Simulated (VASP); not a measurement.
# Nb4Ir3 in VASP: a series of runs

Runs on Nb4Ir3. Level: PBE. Tasks: work function.

All numbers are computed with VASP 6.6.1; they aren't measurements. Logs are shortened: lines on timing, memory, paths and dates and some standing lists are left out, and cuts for length are marked.

**1. The slab as given**

The cell holds a slab with vacuum, 7 atoms: a = 2.848 Å, b = 2.848 Å, c = 26.589 Å, α = 90.00°, β = 90.00°, γ = 90.00°.

**2. Work function, PBE**

The input, INCAR:

```
SYSTEM = Nb4Ir3
  ALGO = Normal
  DIPOL = 0.5 0.5 0.500
  EDIFF = 1E-7
  EFIELD = -0.3
  ENCUT = 520
  GGA = PE
  IDIPOL = 3
  ISIF = 2
  ISMEAR = -1
  LASPH = .True.
  LCHARG = .False.
  LDIPOL = .True.
  LREAL = .False.
  LVACPOTAV = .True.
  LVHAR = .True.
  LWAVE = .False.
  NELM = 80
  PREC = Accurate
  SIGMA = 0.05
```

The input, KPOINTS:

```
k-points
0
Gamma
  9 9 1
  0 0 0
```

The input, POSCAR:

```
Nb4Ir3
1.0
    2.8480000000      0.0000000000      0.0000000000
    0.0000000000      2.8480000000      0.0000000000
    0.0000000000      0.0000000000     26.5890000000
Nb Ir
4 3
Direct
    0.5000000000      0.5000000000      0.2820715333
    0.5000000000      0.5000000000      0.4273571778
    0.5000000000      0.5000000000      0.5726428222
    0.5000000000      0.5000000000      0.7179284667
    0.0000000000      0.0000000000      0.3547143556
    0.0000000000      0.0000000000      0.5000000000
    0.0000000000      0.0000000000      0.6452856444
```

Potentials or basis: VASP PAW PBE potentials, release 64 (Nb_sv, Ir).

Command:

```console
cat potpaw_PBE.64/Nb_sv/POTCAR potpaw_PBE.64/Ir/POTCAR > POTCAR
mpirun -np 1 vasp_std > vasp.out
```

OUTCAR:

```text
SYSTEM = Nb4Ir3
   EDIFF = 1E-7
   ENCUT = 520
   GGA = PE
   ISIF = 2
   ISMEAR = -1
   LASPH = .True.
   LREAL = .False.
   NELM = 80
   PREC = Accurate

 ion  position               nearest neighbor table
   1  0.500  0.500  0.282-   5 2.79   5 2.79   5 2.79   5 2.79
   2  0.500  0.500  0.427-   5 2.79   5 2.79   5 2.79   5 2.79   6 2.79   6 2.79   6 2.79   6 2.79

   3  0.500  0.500  0.573-   7 2.79   7 2.79   7 2.79   7 2.79   6 2.79   6 2.79   6 2.79   6 2.79

   4  0.500  0.500  0.718-   7 2.79   7 2.79   7 2.79   7 2.79
   5  0.000  0.000  0.355-   2 2.79   2 2.79   2 2.79   2 2.79   1 2.79   1 2.79   1 2.79   1 2.79

   6  0.000  0.000  0.500-   2 2.79   3 2.79   2 2.79   3 2.79   2 2.79   3 2.79   2 2.79   3 2.79

   7  0.000  0.000  0.645-   3 2.79   3 2.79   3 2.79   3 2.79   4 2.79   4 2.79   4 2.79   4 2.79

  LATTYP: Found a simple tetragonal cell.
 ALAT       =     2.8480000000
 C/A-ratio  =     9.3360252809

  Lattice vectors:

 A1 = (   2.8480000000,   0.0000000000,   0.0000000000)
 A2 = (   0.0000000000,   2.8480000000,   0.0000000000)
 A3 = (   0.0000000000,   0.0000000000,  26.5890000000)

Analysis of symmetry for initial positions (statically):
=====================================================================
 Subroutine PRICEL returns:
 Original cell was already a primitive cell.

 Routine SETGRP: Setting up the symmetry group for a
 simple tetragonal supercell.

 Subroutine GETGRP returns: Found 16 space group operations
 (whereof 16 operations were pure point group operations)
 out of a pool of 16 trial point group operations.

The static configuration has the point symmetry D_4h.

Analysis of symmetry for dynamics (positions and initial velocities):
=====================================================================
 An external electric field (EFIELD) may reduce the allowed symmetry operations
 Subroutine PRICEL returns:
 Original cell was already a primitive cell.

 Routine SETGRP: Setting up the symmetry group for a
 simple tetragonal supercell.

 Subroutine GETGRP returns: Found  8 space group operations
 (whereof  8 operations were pure point group operations)
 out of a pool of 16 trial point group operations.

The dynamic configuration has the point symmetry C_4v.

 Subroutine INISYM returns: Found  8 space group operations
 (whereof  8 operations are pure point group operations),
 and found     1 'primitive' translations

----------------------------------------------------------------------------------------

                                     Primitive cell

  volume of cell :     215.6661

  direct lattice vectors                    reciprocal lattice vectors
     2.848000000  0.000000000  0.000000000     0.351123596  0.000000000  0.000000000
     0.000000000  2.848000000  0.000000000     0.000000000  0.351123596  0.000000000
     0.000000000  0.000000000 26.589000000     0.000000000  0.000000000  0.037609538

  length of vectors
     2.848000000  2.848000000 26.589000000     0.351123596  0.351123596  0.037609538

  position of ions in fractional coordinates (direct lattice)
     0.500000000  0.500000000  0.282071533
     0.500000000  0.500000000  0.427357178
     0.500000000  0.500000000  0.572642822
     0.500000000  0.500000000  0.717928467
     0.000000000  0.000000000  0.354714356
     0.000000000  0.000000000  0.500000000
     0.000000000  0.000000000  0.645285644

  ion indices of the primitive-cell ions
   primitive index   ion index
                 1           1
                 2           2
                 3           3
                 4           4
                 5           5
                 6           6
                 7           7

----------------------------------------------------------------------------------------

 KPOINTS: k-points

Automatic generation of k-mesh.
 Grid dimensions read from file:
 generate k-points for:    9    9    1

 Generating k-lattice:

  Cartesian coordinates                     Fractional coordinates (reciprocal lattice)
     0.039013733  0.000000000  0.000000000     0.111111111  0.000000000  0.000000000
     0.000000000  0.039013733  0.000000000     0.000000000  0.111111111  0.000000000
     0.000000000  0.000000000  0.037609538     0.000000000  0.000000000  1.000000000

  Length of vectors
     0.039013733  0.039013733  0.037609538

  Shift w.r.t. Gamma in fractional coordinates (k-lattice)
     0.000000000  0.000000000  0.000000000

 Subroutine IBZKPT returns following result:
 ===========================================

 Found     15 irreducible k-points:

 Following reciprocal coordinates:
            Coordinates               Weight
  0.000000  0.000000  0.000000      1.000000
  0.111111  0.000000  0.000000      4.000000
  0.222222  0.000000  0.000000      4.000000
  0.333333  0.000000  0.000000      4.000000
  0.444444  0.000000  0.000000      4.000000
  0.111111  0.111111  0.000000      4.000000
  0.222222  0.111111  0.000000      8.000000
  0.333333  0.111111  0.000000      8.000000
  0.444444  0.111111  0.000000      8.000000
  0.222222  0.222222  0.000000      4.000000
  0.333333  0.222222  0.000000      8.000000
  0.444444  0.222222  0.000000      8.000000
  0.333333  0.333333  0.000000      4.000000
  0.444444  0.333333  0.000000      8.000000
  0.444444  0.444444  0.000000      4.000000
   k-points           NKPTS =     15   k-points in BZ     NKDIM =     15   number of bands    NBANDS=     47
   number of dos      NEDOS =    301   number of ions     NIONS =      7
   total plane-waves  NPLWV = 115200
   dimension x,y,z NGX =    24 NGY =   24 NGZ =  200
   dimension x,y,z NGXF=    48 NGYF=   48 NGZF=  400
   ions per type =               4   3
   NGX,Y,Z   is equivalent  to a cutoff of  14.01, 14.01, 12.50 a.u.
   NGXF,Y,Z  is equivalent  to a cutoff of  28.02, 28.02, 25.01 a.u.
 SYSTEM =  Nb4Ir3
   PREC   = accura    normal or accurate (medium, high low for compatibility)
   ISTART =      0    job   : 0-new  1-cont  2-samecut
   ICHARG =      2    charge: 1-file 2-atom 10-const
   ISPIN  =      1    spin polarized calculation?
   LNONCOLLINEAR =      F non collinear calculations
   LSORBIT =      F    spin-orbit coupling
   LASPH  =      T    aspherical Exc in radial PAW
   ENCUT  =  520.0 eV  38.22 Ry    6.18 a.u.   5.30  5.30 49.44*2*pi/ulx,y,z
   NELM   =     80;   NELMIN=  2; NELMDL= -5     # of ELM steps
   EDIFF  = 0.1E-06   stopping-criterion for ELM
   LREAL  =      F    real-space projection
   EDIFFG = 0.1E-05   stopping-criterion for IOM
   NSW    =      0    number of steps for IOM
   IBRION =     -1    ionic relax: 0-MD 1-quasi-New 2-CG
   NFREE  =      0    steps in history (QN), initial steepest desc. (CG)
   ISIF   =      2    stress and relaxation
   ISYM   =      2    0-nonsym 1-usesym 2-fastsym
   POTIM  = 0.5000    time-step for ionic-motion
   TEBEG  =    0.0;   TEEND  =   0.0 temperature during run
   PSTRESS=    0.0 pullay stress
   NELECT =      79.0000    total number of electrons
   NUPDOWN=      -1.0000    fix difference up-down
   EMIN   =  10.00;   EMAX   =-10.00  energy-range for DOS
   EFERMI =   0.00;   METHOD = LEGACY
   ISMEAR =    -1;   SIGMA  =   0.05  broadening in eV -4-tet -1-fermi 0-gaus
   EFERMI_NEDOS =   21; number of points for ismear=-14 and -15
   IALGO  =     38    algorithm
   IMIX   =      4    mixing-type and parameters
     AMIX     =   0.40;   BMIX     =  1.00
     AMIX_MAG =   1.60;   BMIX_MAG =  1.00
  volume/ion in A,a.u.               =      30.81       207.91
  Fermi-wavevector in a.u.,A,eV,Ry     =   1.171359  2.213547 18.668295  1.372081
  Thomas-Fermi vector in A             =   2.307804
   LORBIT       =      0    0 simple, 1 ext, 2 COOP (PROOUT), +10 PAW based schemes
   GGA     = PE    functional components
   LHFCALC =     F    Hartree Fock is set to
   AEXX    =    0.0000 exact exchange contribution
   IVDW    =     0    specifies the selected vdW correction
   LEPSILON=     F    determine dielectric tensor
   LRPA    =     F    only Hartree local field effects (RPA)
 non-spin polarized calculation
  energy-cutoff  :      520.00
  volume of cell :      215.67
 maximum number of plane-waves:      5851
 NGX is ok and might be reduce to    24
   NGX = 11   NGY = 11   NGZ = 99

 dipolmoment           0.000000      0.000000      0.044274 electrons x Angstroem

 number of electron      79.0000006 magnetization

 dipolmoment           0.000000      0.000000     -0.217041 electrons x Angstroem

 Free energy of the ion-electron system (eV)
  ---------------------------------------------------
  ext. energy  EPLUGINS =         0.00000000
  ---------------------------------------------------
  free energy    TOTEN  =       -67.98786182 eV

  energy without entropy =      -67.91140217  energy(sigma->0) =      -67.94963199

 E-fermi :   3.6773     XC(G=0):  -7.6938

 val. band max:        3.6726886052   @ k =   0.1111   0.1111   0.0000
 cond. band min:       3.6815525920   @ k =   0.2222   0.1111   0.0000
 fundamental gap:      0.0088639868
 Fermi energy:         3.6773371486

 k-point     1 :       0.0000    0.0000    0.0000
  band No.  band energies     occupation
      1     -51.3944      2.00000
      2     -51.3860      2.00000
      3     -51.1729      2.00000
      4     -51.1688      2.00000
      5     -27.5833      2.00000
      6     -27.5669      2.00000
[... 39 lines left out ...]
     46       5.6241      0.00000
     47       5.6241      0.00000

 k-point     2 :       0.1111    0.0000    0.0000
  band No.  band energies     occupation
      1     -51.3818      2.00000
      2     -51.3734      2.00000
      3     -51.1599      2.00000
      4     -51.1561      2.00000
      5     -27.5698      2.00000
      6     -27.5534      2.00000
[... 39 lines left out ...]
     46       5.2169      0.00000
     47       5.4857      0.00000

 k-point     3 :       0.2222    0.0000    0.0000
  band No.  band energies     occupation
      1     -51.3498      2.00000
      2     -51.3415      2.00000
      3     -51.1268      2.00000
      4     -51.1238      2.00000
      5     -27.5358      2.00000
      6     -27.5193      2.00000
[... 589 lines left out ...]
     46       6.0015      0.00000
     47       6.3331      0.00000

 k-point    15 :       0.4444    0.4444    0.0000
  band No.  band energies     occupation
      1     -51.1870      2.00000
      2     -51.1786      2.00000
      3     -50.9601      2.00000
      4     -50.9575      2.00000
      5     -27.6803      2.00000
      6     -27.6777      2.00000
[... 39 lines left out ...]
     46       6.9551      0.00000
     47       7.1333      0.00000

------------------------ aborting loop because EDIFF is reached ----------------------------------------

  FORCE on cell =-STRESS in cart. coord.  units (eV):
  Direction    XX          YY          ZZ          XY          YZ          ZX
  --------------------------------------------------------------------------------------
  -------------------------------------------------------------------------------------
  Total       -0.9478998     -0.9478998      1.6335145      0.0000000      0.0000000      0.0000000
  in kB       -7.0419193     -7.0419193     12.1353305      0.0000000      0.0000000      0.0000000
  external PRESSURE =      -0.6495027 kB  Pullay stress =       0.0000000 kB

 VOLUME and BASIS-vectors are now :
 -----------------------------------------------------------------------------
  energy-cutoff  :      520.00
  volume of cell :      215.67
      direct lattice vectors                 reciprocal lattice vectors
     2.848000000  0.000000000  0.000000000     0.351123596  0.000000000  0.000000000
     0.000000000  2.848000000  0.000000000     0.000000000  0.351123596  0.000000000
     0.000000000  0.000000000 26.589000000     0.000000000  0.000000000  0.037609538

 POSITION                                       TOTAL-FORCE (eV/Angst)
 -----------------------------------------------------------------------------------
      1.42400      1.42400      7.50000         0.000000     -0.000000      0.297435
      1.42400      1.42400     11.36300         0.000000      0.000000     -0.082011
      1.42400      1.42400     15.22600         0.000000     -0.000000      0.065758
      1.42400      1.42400     19.08900         0.000000     -0.000000     -0.297573
      0.00000      0.00000      9.43150         0.000000      0.000000     -0.630000
      0.00000      0.00000     13.29450         0.000000      0.000000      0.006603
      0.00000      0.00000     17.15750         0.000000      0.000000      0.639788
 -----------------------------------------------------------------------------------
    total drift:                                0.000000     -0.000000     -0.000053

  FREE ENERGIE OF THE ION-ELECTRON SYSTEM (eV)
  ---------------------------------------------------
  free  energy   TOTEN  =       -67.9878618180 eV

  energy  without entropy=      -67.9114021672  energy(sigma->0) =      -67.94963199
```

Run time: 7.7 min. Hardware: 1 thread of Intel Xeon 6975P-C (Granite Rapids), shared host; peak memory 0.39 GiB.

Results:

* Free energy: -67.9879 eV
* Largest force: 0.640 eV/Å
* Band gap on the k mesh: none (metal or under the smearing width)

Forces on the atoms (eV/Å):
```
Nb   0.000  0.000  0.297
Nb   0.000  0.000 -0.082
Nb   0.000  0.000  0.066
Nb   0.000  0.000 -0.298
Ir   0.000  0.000 -0.630
Ir   0.000  0.000  0.007
Ir   0.000  0.000  0.640
```

Levels at points of the mesh, in eV from the Fermi level:
| k point | band 39 | band 40 | band 41 | band 42 | band 43 | band 44 |
| --- | --- | --- | --- | --- | --- | --- |
| (0.00, 0.00, 0.00) | -0.28 | -0.25 | -0.17 | -0.06 | 0.24 | 1.19 |

Spin-orbit coupling is left out, which matters for the levels of Ir.

[end of part 1 of 2]
